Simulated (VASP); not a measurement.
# Ti2CS (P6_3/mmc) in VASP: single point with PBEsol

Aim: the single point of Ti2CS with PBEsol.

All numbers are computed with VASP 6.6.1; they aren't measurements. Logs are shortened: lines on timing, memory, paths and dates and some standing lists are left out, and cuts for length are marked.

## 1. The cell of the first run

The structure is hexagonal, space group P6_3/mmc (No. 194). Conventional cell: a = 3.166 Å, b = 3.166 Å, c = 11.144 Å, α = 90.00°, β = 90.00°, γ = 120.00°. Within 2.9 Å of Ti (site symmetry 3m) lie 3 C at 2.14 Å and 3 S at 2.48 Å and 3 Ti at 2.88 Å. Within 2.8 Å of C (site symmetry -3m) lie 6 Ti at 2.14 Å. S (site symmetry -6m2) has 6 Ti at 2.48 Å and 6 S at 3.17 Å and 6 C at 3.33 Å within 3.4 Å.

## 2. Single point, PBEsol

Contents of INCAR:

```
SYSTEM = Ti2CS
PREC     = Accurate       ! precision mode
ENCUT    = 520            ! plane-wave cutoff, eV
EDIFF    = 1E-6           ! SCF threshold, eV
ISMEAR   = 0              ! smearing method
SIGMA    = 0.1            ! smearing width, eV
LREAL    = .FALSE.        ! projectors in reciprocal space
LASPH    = .TRUE.         ! aspherical terms in the spheres
NELM     = 60             ! most SCF steps
ALGO     = Normal         ! electronic algorithm
ISIF     = 2              ! what is computed and relaxed
LWAVE    = .FALSE.        ! write WAVECAR
LCHARG   = .FALSE.        ! write CHGCAR
GGA      = PS             ! functional
NBANDS   = 44             ! bands
```

Contents of KPOINTS:

```
Automatic mesh
0
G
  12 12 4
  0 0 0
```

Contents of POSCAR:

```
Ti2CS
1.0
    3.1657855767      0.0000000000      0.0000000000
   -1.5828927884      2.7416507324      0.0000000000
    0.0000000000      0.0000000000     11.1443741711
Ti C S
4 2 2
Direct
    0.3333333333      0.6666666667      0.0997274825
    0.6666666667      0.3333333333      0.5997274825
    0.3333333333      0.6666666667      0.4002725175
    0.6666666667      0.3333333333      0.9002725175
    0.0000000000      0.0000000000      0.0000000000
    0.0000000000      0.0000000000      0.5000000000
    0.6666666667      0.3333333333      0.2500000000
    0.3333333333      0.6666666667      0.7500000000
```

Potentials or basis: VASP PAW PBE potentials, release 64 (Ti_sv, C, S).

On the command line:

```console
$ cat potpaw_PBE.64/Ti_sv/POTCAR potpaw_PBE.64/C/POTCAR potpaw_PBE.64/S/POTCAR > POTCAR
$ mpirun -np 1 vasp_std > vasp.out
```

OUTCAR:

```text
SYSTEM = Ti2CS
   PREC = Accurate
   ENCUT = 520
   EDIFF = 1E-6
   ISMEAR = 0
   LREAL = .FALSE.
   LASPH = .TRUE.
   NELM = 60
   ISIF = 2
   GGA = PS

 ion  position               nearest neighbor table
   1  0.333  0.667  0.100-   5 2.14   5 2.14   5 2.14   7 2.48   7 2.48   7 2.48   4 2.88   4 2.88
                             4 2.88
   2  0.667  0.333  0.600-   6 2.14   6 2.14   6 2.14   8 2.48   8 2.48   8 2.48   3 2.88   3 2.88
                             3 2.88
   3  0.333  0.667  0.400-   6 2.14   6 2.14   6 2.14   7 2.48   7 2.48   7 2.48   2 2.88   2 2.88
                             2 2.88
   4  0.667  0.333  0.900-   5 2.14   5 2.14   5 2.14   8 2.48   8 2.48   8 2.48   1 2.88   1 2.88
                             1 2.88
   5  0.000  0.000  0.000-   1 2.14   4 2.14   4 2.14   1 2.14   4 2.14   1 2.14
   6  0.000  0.000  0.500-   2 2.14   3 2.14   2 2.14   3 2.14   2 2.14   3 2.14
   7  0.667  0.333  0.250-   1 2.48   3 2.48   1 2.48   3 2.48   1 2.48   3 2.48
   8  0.333  0.667  0.750-   2 2.48   4 2.48   2 2.48   4 2.48   2 2.48   4 2.48

  LATTYP: Found a hexagonal cell.
 ALAT       =     3.1657855767
 C/A-ratio  =     3.5202555262

  Lattice vectors:

 A1 = (   3.1657855767,   0.0000000000,   0.0000000000)
 A2 = (  -1.5828927884,   2.7416507324,   0.0000000000)
 A3 = (   0.0000000000,   0.0000000000,  11.1443741711)

Analysis of symmetry for initial positions (statically):
=====================================================================
 Subroutine PRICEL returns:
 Original cell was already a primitive cell.

 Routine SETGRP: Setting up the symmetry group for a
 hexagonal supercell.

 Subroutine GETGRP returns: Found 24 space group operations
 (whereof 12 operations were pure point group operations)
 out of a pool of 24 trial point group operations.

The static configuration has the point symmetry D_3d.
 The point group associated with its full space group is D_6h.

Analysis of symmetry for dynamics (positions and initial velocities):
=====================================================================
 Subroutine PRICEL returns:
 Original cell was already a primitive cell.

 Routine SETGRP: Setting up the symmetry group for a
 hexagonal supercell.

 Subroutine GETGRP returns: Found 24 space group operations
 (whereof 12 operations were pure point group operations)
 out of a pool of 24 trial point group operations.

The dynamic configuration has the point symmetry D_3d.
 The point group associated with its full space group is D_6h.

 Subroutine INISYM returns: Found 24 space group operations
 (whereof 12 operations are pure point group operations),
 and found     1 'primitive' translations
[... 110 lines left out ...]
   NSW    =      0    number of steps for IOM
   IBRION =     -1    ionic relax: 0-MD 1-quasi-New 2-CG
   NFREE  =      0    steps in history (QN), initial steepest desc. (CG)
   ISIF   =      2    stress and relaxation
   ISYM   =      2    0-nonsym 1-usesym 2-fastsym
   POTIM  = 0.5000    time-step for ionic-motion
   TEBEG  =    0.0;   TEEND  =   0.0 temperature during run
   PSTRESS=    0.0 pullay stress
   NELECT =      68.0000    total number of electrons
   NUPDOWN=      -1.0000    fix difference up-down
   EMIN   =  10.00;   EMAX   =-10.00  energy-range for DOS
   EFERMI =   0.00;   METHOD = LEGACY
   ISMEAR =     0;   SIGMA  =   0.10  broadening in eV -4-tet -1-fermi 0-gaus
   EFERMI_NEDOS =   21; number of points for ismear=-14 and -15
   IALGO  =     38    algorithm
   IMIX   =      4    mixing-type and parameters
     AMIX     =   0.40;   BMIX     =  1.00
     AMIX_MAG =   1.60;   BMIX_MAG =  1.00
  volume/ion in A,a.u.               =      12.09        81.59
  Fermi-wavevector in a.u.,A,eV,Ry     =   1.455665  2.750808 28.830199  2.118960
  Thomas-Fermi vector in A             =   2.572673
   LORBIT       =      0    0 simple, 1 ext, 2 COOP (PROOUT), +10 PAW based schemes
   GGA     = PS    functional components
   LHFCALC =     F    Hartree Fock is set to
   AEXX    =    0.0000 exact exchange contribution
   IVDW    =     0    specifies the selected vdW correction
   LEPSILON=     F    determine dielectric tensor
   LRPA    =     F    only Hartree local field effects (RPA)
 non-spin polarized calculation
 Gauss-broadening in eV      SIGMA  =   0.10
  energy-cutoff  :      520.00
  volume of cell :       96.73
 maximum number of plane-waves:      2630
 NGX is ok and might be reduce to    24
   NGX = 11   NGY = 11   NGZ = 41

 number of electron      68.0000018 magnetization

 Free energy of the ion-electron system (eV)
  ---------------------------------------------------
  ext. energy  EPLUGINS =         0.00000000
  ---------------------------------------------------
  free energy    TOTEN  =       -72.46400665 eV

  energy without entropy =      -72.45278127  energy(sigma->0) =      -72.45839396

 E-fermi :  10.2320     XC(G=0): -12.4482

 val. band max:       10.2216710609   @ k =   0.3333   0.2500   0.0000
 cond. band min:      10.2432692693   @ k =   0.2500   0.2500   0.2500
 fundamental gap:      0.0215982083
 Fermi energy:        10.2319658560

 k-point     1 :       0.0000    0.0000    0.0000
  band No.  band energies     occupation
      1     -46.6487      2.00000
      2     -46.6440      2.00000
      3     -46.5731      2.00000
      4     -46.5683      2.00000
      5     -23.3022      2.00000
      6     -23.2293      2.00000
[... 1117 lines left out ...]
     43      12.5115      0.00000
     44      12.8745      0.00000

 [... further k-points ...]
[... 5 lines left out ...]
  --------------------------------------------------------------------------------------
  -------------------------------------------------------------------------------------
  Total        0.0893293      0.0893293      0.1008009     -0.0000000     -0.0000000      0.0000000
  in kB        1.4796376      1.4796376      1.6696512     -0.0000000     -0.0000000      0.0000000
  external PRESSURE =       1.5429755 kB  Pullay stress =       0.0000000 kB

 VOLUME and BASIS-vectors are now :
 -----------------------------------------------------------------------------
  energy-cutoff  :      520.00
  volume of cell :       96.73
      direct lattice vectors                 reciprocal lattice vectors
     3.165785577  0.000000000  0.000000000     0.315877363  0.182371881  0.000000000
    -1.582892788  2.741650732  0.000000000     0.000000000  0.364743761  0.000000000
     0.000000000  0.000000000 11.144374171     0.000000000  0.000000000  0.089731373

 POSITION                                       TOTAL-FORCE (eV/Angst)
 -----------------------------------------------------------------------------------
     -0.00000      1.82777      1.11140         0.000000     -0.000000      0.000348
      1.58289      0.91388      6.68359         0.000000      0.000000      0.000348
     -0.00000      1.82777      4.46079        -0.000000      0.000000     -0.000348
      1.58289      0.91388     10.03297         0.000000      0.000000     -0.000348
      0.00000      0.00000      0.00000        -0.000000      0.000000      0.000000
      0.00000      0.00000      5.57219        -0.000000      0.000000      0.000000
      1.58289      0.91388      2.78609        -0.000000      0.000000      0.000000
     -0.00000      1.82777      8.35828         0.000000     -0.000000      0.000000
 -----------------------------------------------------------------------------------
    total drift:                               -0.000000     -0.000000      0.000000

  FREE ENERGIE OF THE ION-ELECTRON SYSTEM (eV)
  ---------------------------------------------------
  free  energy   TOTEN  =       -72.4640066483 eV

  energy  without entropy=      -72.4527812678  energy(sigma->0) =      -72.45839396
```

Wall time 4.3 min (1 thread of Intel Xeon Platinum 8259CL at 2.50GHz (Skylake/Cascade Lake), shared host); peak memory 0.33 GiB.

Results:

```
Free energy            : -72.4640 eV
Pressure               : 0.2 GPa
Band gap on the k mesh : zero (bands 34 and 35 overlap by 0.87 eV)
```

Levels at points of the mesh, in eV from the Fermi level:
```tsv
k point	band 31	band 32	band 33	band 34	band 35	band 36	band 37	band 38
(0.00, 0.00, 0.00)	-0.50	-0.50	-0.32	-0.10	-0.10	0.09	0.09	0.93
(0.50, 0.00, 0.00)	-2.92	-2.20	-1.90	-1.53	1.39	1.49	2.01	2.04
(0.00, 0.00, 0.50)	-1.50	-1.50	0.04	0.04	0.04	0.04	0.45	0.45
(0.50, 0.00, 0.50)	-2.34	-2.34	-1.88	-1.88	1.87	1.87	1.91	1.91
```

Caveat: the PAW data sets were made with another functional, which shifts forces and pressure a little.

The gap in the log of VASP goes by the Fermi energy; the results here count the filled bands.